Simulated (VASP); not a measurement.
A run of VASP 6.6.1:

File INCAR:

```
PREC = Accurate ; ENCUT = 520
EDIFF = 1E-6 ; ISMEAR = 0
SIGMA = 0.05 ; LREAL = False
LASPH = True ; NELM = 100
ALGO = Normal ; ISIF = 2
LWAVE = False ; LCHARG = False
GGA = PE ; NBANDS = 28
```

Contents of KPOINTS:

```
Automatic mesh
0
Gamma
  4 4 4
```

Contents of POSCAR:

```
RbSrCl3
1.0
    5.8671931200      0.0000000000      0.0000000000
    0.0000000000      5.8671931200      0.0000000000
    0.0000000000      0.0000000000      5.5254148800
Rb Sr Cl
1 1 3
Direct
    0.5000000000      0.5000000000      0.5000000000
    0.0000000000      0.0000000000      0.0000000000
    0.5000000000      0.0000000000      0.0000000000
    0.0000000000      0.5000000000      0.0000000000
    0.0000000000      0.0000000000      0.5000000000
```

Potentials or basis: VASP PAW PBE potentials, release 64 (Rb_sv, Sr_sv, Cl).

Command:

```bash
$ cat potpaw_PBE.64/Rb_sv/POTCAR potpaw_PBE.64/Sr_sv/POTCAR potpaw_PBE.64/Cl/POTCAR > POTCAR
$ mpirun -np 1 vasp_std > vasp.out
```

Hardware: 1 thread of Intel(R) Xeon(R) Platinum 8259CL CPU @ 2.50GHz (Skylake/Cascade Lake) (shared host).

Estimate the wall time of this run.

Wall time 97 s on 1 thread of Intel(R) Xeon(R) Platinum 8259CL CPU @ 2.50GHz (Skylake/Cascade Lake), on a shared host, peak memory 0.35 GiB. Counts: scf iterations 14, k points 18.
